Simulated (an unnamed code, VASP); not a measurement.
# MoP: VASP beside the unnamed code, part 2 of 2

Aim: how closely do two programs agree when they are given the same cell, functional and k mesh? The cell is taken from a series of runs on this material, whose earlier steps may have relaxed, scaled, displaced or heated it; both programs get it as it stands.

VASP 6.6.1 and the unnamed code.

So far: The structure; VASP: zone-centre phonons, LDA.

### 3. The unnamed code: zone-centre phonons, LDA

Level of this step: the unnamed code beside VASP: Kohn-Sham DFT, plane waves, LDA (unnamed code).

The unnamed code runs on its default PAW (the set named soft_2) files.

The same cell, functional (in two slightly different forms), mesh and smearing now go to the unnamed code, which takes its cutoff from its data sets.

input.yaml reads:

```yaml
crystal:
  lattice:
    - [3.1910927298, 0.0, 0.0]
    - [-1.5955463649, 2.7635673699, 0.0]
    - [0.0, 0.0, 3.1566448602]
  atoms:
    - { symbol: Mo, position: [0.0, 0.0, 0.0] }
    - { symbol: P, position: [0.3333333333, 0.6666666667, 0.5] }
kpoints:
  mp_grid: { grid: [15, 15, 16] }
hamiltonian:
  xc: lda
scf:
  occupations: { method: methfessel_paxton, width: 0.2 }
output:
  eigenvalues: true
phonons:
  method: dfpt
```

Launch:

```bash
> dft run input.yaml --threads 4 --pin off --max-ram 14336MiB --backend cpu --events-out ev --progress --plain --runs-dir out
```

Numbers of over 12 decimals in the logs are rounded to 6 here.

Log:

```text
zone centre: on kpoints.mp_grid the ground state, and the responses unless they are solved on pairs of k-points, stand on 576 of the mesh's 3600 k-points, reduced under 4 symmetry operations, with k and −k counted as one. Each operation leaves every solved displacement unchanged or reverses it
Engine: dft, aarch64-unknown-linux-gnu
Pseudopotentials: kind: paw
Pseudopotential: Mo, paw, valence charge 14, recommended cutoff 420 eV (normal), Mo.paw
Pseudopotential: P, paw, valence charge 5, recommended cutoff 420 eV (normal), P.paw
Functional definition: SPW92
  exchange = slater_x
  correlation = pw_c
Crystal: 2 atoms, lattice volume = 27.838 Å³
Basis set: ecut = 420 eV, 551 PW (Γ), exchange–correlation on 48×48×48 points (8 copies of the dense FFT grid, shifted against one another)
Bands: 14, of which v1, the nominal top of the filled ones, is band 10 counted from 1 (9 counted from 0)
Symmetry: 12 space group operations
k-points: 576 of 3600 (irreducible under 4 space group operations, time reversal used)
Non-local potential: Mo, projectors of the file, l = 0: 3, l = 1: 2, l = 2: 2, l = 3: 1
Non-local potential: P, projectors of the file, l = 0: 2, l = 1: 2, l = 2: 2
PAW form: soft (Blöchl's): semilocal exchange-correlation on the pseudo side does not see the compensation charge
PAW frozen core: Mo, regenerated for the run's functional, and the local potential with it (the file was generated under x = pbe(κ = 0.804, μ = 0.219515), c = pbe(β = 0.066725))
PAW frozen core: P, regenerated for the run's functional, and the local potential with it (the file was generated under x = pbe(κ = 0.804, μ = 0.219515), c = pbe(β = 0.066725))
PAW one-centre angular grid: Mo, 590 points (default); XC on 64 Gauss nodes
PAW one-centre angular grid: P, 110 points (default); XC on 64 Gauss nodes
Initial density: superposition of atomic densities (neutral atoms: chi_scale 0, normalization atom), corrected by the library's trained network
Initial wavefunctions: pseudopotential atomic-orbital guess
Functional: x = slater, c = lda
SCF iter   1: F=—  HF=-5570.386262 eV  |F-HF|=—  |Δ(HF+E_count)|=         —  Δρ=9.04e-3  dr2=9.03e-3  ethr=1.77e-3  ⟨swp⟩=5.0  Hψ=46556  notcnv=0
preconditioner: auto → none  [metal: Δε(μ)=0.019 eV  Ē_g=9.031 eV  σ=0.200 eV  W_gap=0.08  n_scr=8 (ndim 8)  ℏωp=23.3 eV  f_vac=0.000  D(μ)=0.83/eV (n_scr^D=8)  sad-step TF]
SCF iter   2: F=—  HF=-5570.385305 eV  |F-HF|=—  |Δ(HF+E_count)|=   9.57e-4  S|Δr|=    0.00e0  Δρ=5.12e-3  dr2=3.23e-3  ethr=4.75e-5  ⟨swp⟩=1.0  Hψ=12677  notcnv=0
SCF iter   3: F=—  HF=-5570.384853 eV  |F-HF|=—  |Δ(HF+E_count)|=   4.51e-4  S|Δr|=    0.00e0  Δρ=2.82e-4  dr2=1.70e-5  ethr=1.70e-5  ⟨swp⟩=2.3  Hψ=10650  notcnv=0
SCF iter   4: F=—  HF=-5570.384850 eV  |F-HF|=—  |Δ(HF+E_count)|=   3.13e-6  S|Δr|=    0.00e0  Δρ=6.92e-5  dr2=7.14e-7  ethr=8.94e-8  ⟨swp⟩=2.0  Hψ=13095  notcnv=0
SCF iter   5: F=—  HF=-5570.384850 eV  |F-HF|=—  |Δ(HF+E_count)|=   1.61e-7  S|Δr|=    0.00e0  Δρ=2.01e-5  dr2=6.92e-8  ethr=3.76e-9  ⟨swp⟩=3.0  Hψ=13604  notcnv=0
SCF iter   6: F=—  HF=-5570.384850 eV  |F-HF|=—  |Δ(HF+E_count)|=   1.79e-8  S|Δr|=    0.00e0  Δρ=5.63e-6  dr2=7.48e-9  ethr=3.64e-10  ⟨swp⟩=1.7  Hψ=10733  notcnv=0
SCF iter   7: F=—  HF=-5570.384850 eV  |F-HF|=—  |Δ(HF+E_count)|=   2.04e-9  S|Δr|=    0.00e0  Δρ=9.81e-7  dr2=2.99e-10  ethr=3.94e-11  ⟨swp⟩=2.7  Hψ=12628  notcnv=0
SCF iter   8: F=-5570.384850 eV  HF=-5570.384850 eV  |F-HF|=1.82e-12  |Δ(HF+E_count)|=  7.28e-11  S|Δr|=    0.00e0  Δρ=1.31e-7  dr2=3.31e-12  ethr=1.00e-12  ⟨swp⟩=5.1  Hψ=39319  notcnv=0
SCF 1 converged in 8 iterations: F = -5570.384850 eV  dr2 = 3.31e-12
  greatest PAW one-centre occupation: 0.999 electrons in one spin orbital (limit 2), on the Mo atom at site 0 (counted from 0), in its partial waves of l = 0
DFPT response loops at Γ: preconditioner auto → Kerker (q_TF=auto, 2.560 Å⁻¹) (partly filled bands, converged f_vac=0.000); β = 1.00, the filter's whole step (`scf.mixing.beta` (0.50) is not read by the response loops under this deck's `scf.mixing.preconditioner`; to damp them name `kerker` or `kerker_dos`, under which they read `scf.mixing.beta`, and type it under 1.00, their step now; both keys bind the ground state too); Broyden in place of MSR1
SCF converged after 8 iterations
Stability not checked: this state was not tested for a lower state beside it, because cold or Methfessel-Paxton smearing, or corrected tetrahedra, fill the levels in a way that the test cannot read (fill_not_monotonic; see scf.lower_state_search)
Free energy (F): -5570.384850 eV
Harris-Foulkes:  -5570.384850 eV  (|F-HF|=1.82e-12)
Internal energy: -5570.384238 eV  (E = F + TS)
E sigma→0 (E₀):  -5570.384697 eV
Entropy (-TS):   -0.000613 eV (-0.306 meV/atom)
Fermi energy:    17.628289 eV
--- Per-component energies (eV) ---
  E_band       = -55.445260
  E_kinetic    = 520.307014
  E_local      = -1010.787215  (includes V_loc(G=0)·N_el)
  E_nonlocal   = 183.033476
  E_hartree    = 351.154556
  E_xc         = -247.086650
  E_vxc        = -294.090672  (∫ρ·V_xc dr)
  E_paw        = -3629.923588  (= ΣΔE_a)
  E_vpaw       = -156.217062  (= ΣTr[D̂ρ^β])
  E_aug_tail   = 0.000032  (compensation charges beyond the density's cutoff)
  E_ewald      = -1737.672032
  E_core_change = 0.590168  (= ΣΔE_core)
  E_smearing   = -0.000613  (= −TS)
  E_closure    = -0.000000  (closes the sum)
  Σ components = -5570.384850   (vs F -5570.384850, Δ=0.00e0)
--- Band table (eV; the first three rows and the last of 576) ---
  k-point 0: bands = [... 6 lower, 14.2292, 14.2292, 16.9970, 17.9423, 17.9423, 21.9101, 21.9101, 23.2462]
  k-point 1: bands = [... 6 lower, 14.2602, 14.2602, 16.9525, 17.7631, 17.7631, 22.0618, 22.0618, 23.2987]
  k-point 2: bands = [... 6 lower, 14.3502, 14.3502, 16.9035, 17.3341, 17.3341, 22.3269, 22.3269, 23.4488]
  k-point 575: bands = [... 6 lower, 11.5412, 14.1730, 15.5985, 19.3215, 19.5978, 20.7372, 23.7861, 23.9077]
--- Phonons (Γ-DFPT): 4 representative perturbations + reference, on 576 of 3600 k-points (Σ response iterations 12) ---
  k mesh reduced under 4 symmetry operations, with k and −k counted as one. Each operation leaves every solved displacement unchanged or reverses it
  ASR residual: 1.342e-4 → 0.000e0 eV/Å²; symmetrization residual: 2.736e-6 eV/Å²
  ASR residual per site (eV/Å²): 1.34e-4 2.68e-5
  Γ frequencies (cm⁻¹): 0.00 0.00 0.00 414.92 414.92 415.90
  non-analytic LO–TO correction: not included (Born effective charges unavailable; polar crystals: no LO–TO splitting at Γ)
```

It took 25 s on 4 threads of Arm Neoverse V1, shared host; peak memory 0.88 GiB.

### 4. Side by side

Known differences besides the potentials themselves: the cutoff is 420 eV in the unnamed code and 500 eV in VASP; VASP's log shows a relativistic correction to its local exchange, the unnamed code's none. Total energies have different zeros and are not compared.

Both answers:

```
                  quantity  unnamed  VASP  difference
optical mode 1 to 2 (cm⁻¹)   414.9  415.2     -0.07 %
     optical mode 3 (cm⁻¹)   415.9  416.7     -0.18 %
```

Modes are paired by rising frequency, not by their patterns, so a pair may set unlike modes beside each other; they are those without the splitting of longitudinal modes.

### 5. Summary of results

```yaml
r_m_s_difference_of_the_optical_zone_centre_modes_each_program_s_sorted_by_frequency_zone_centre_phonons_lda: 0.50 cm⁻¹
```

The r.m.s. difference of the optical zone-centre modes, each program's sorted by frequency is 0.50 cm⁻¹ (zone-centre phonons, LDA). How closely two codes agree says nothing of how well the functional describes the real material.

[Lines on the potential files, build, host, timing and source positions are cut from VASP's logs without a mark.]

[Logs are printed without paths, hosts, clocks, repeated set-up lines and the standing remarks that a program may print on its own settings, such as how far it seeks lower states.]

[Hosts, paths, dates, database ids (printed as entryN), source tags and the programs' standing remarks are cut or masked in the printed files.]

[VASP runs that did not converge can be left out without a line of their own.]
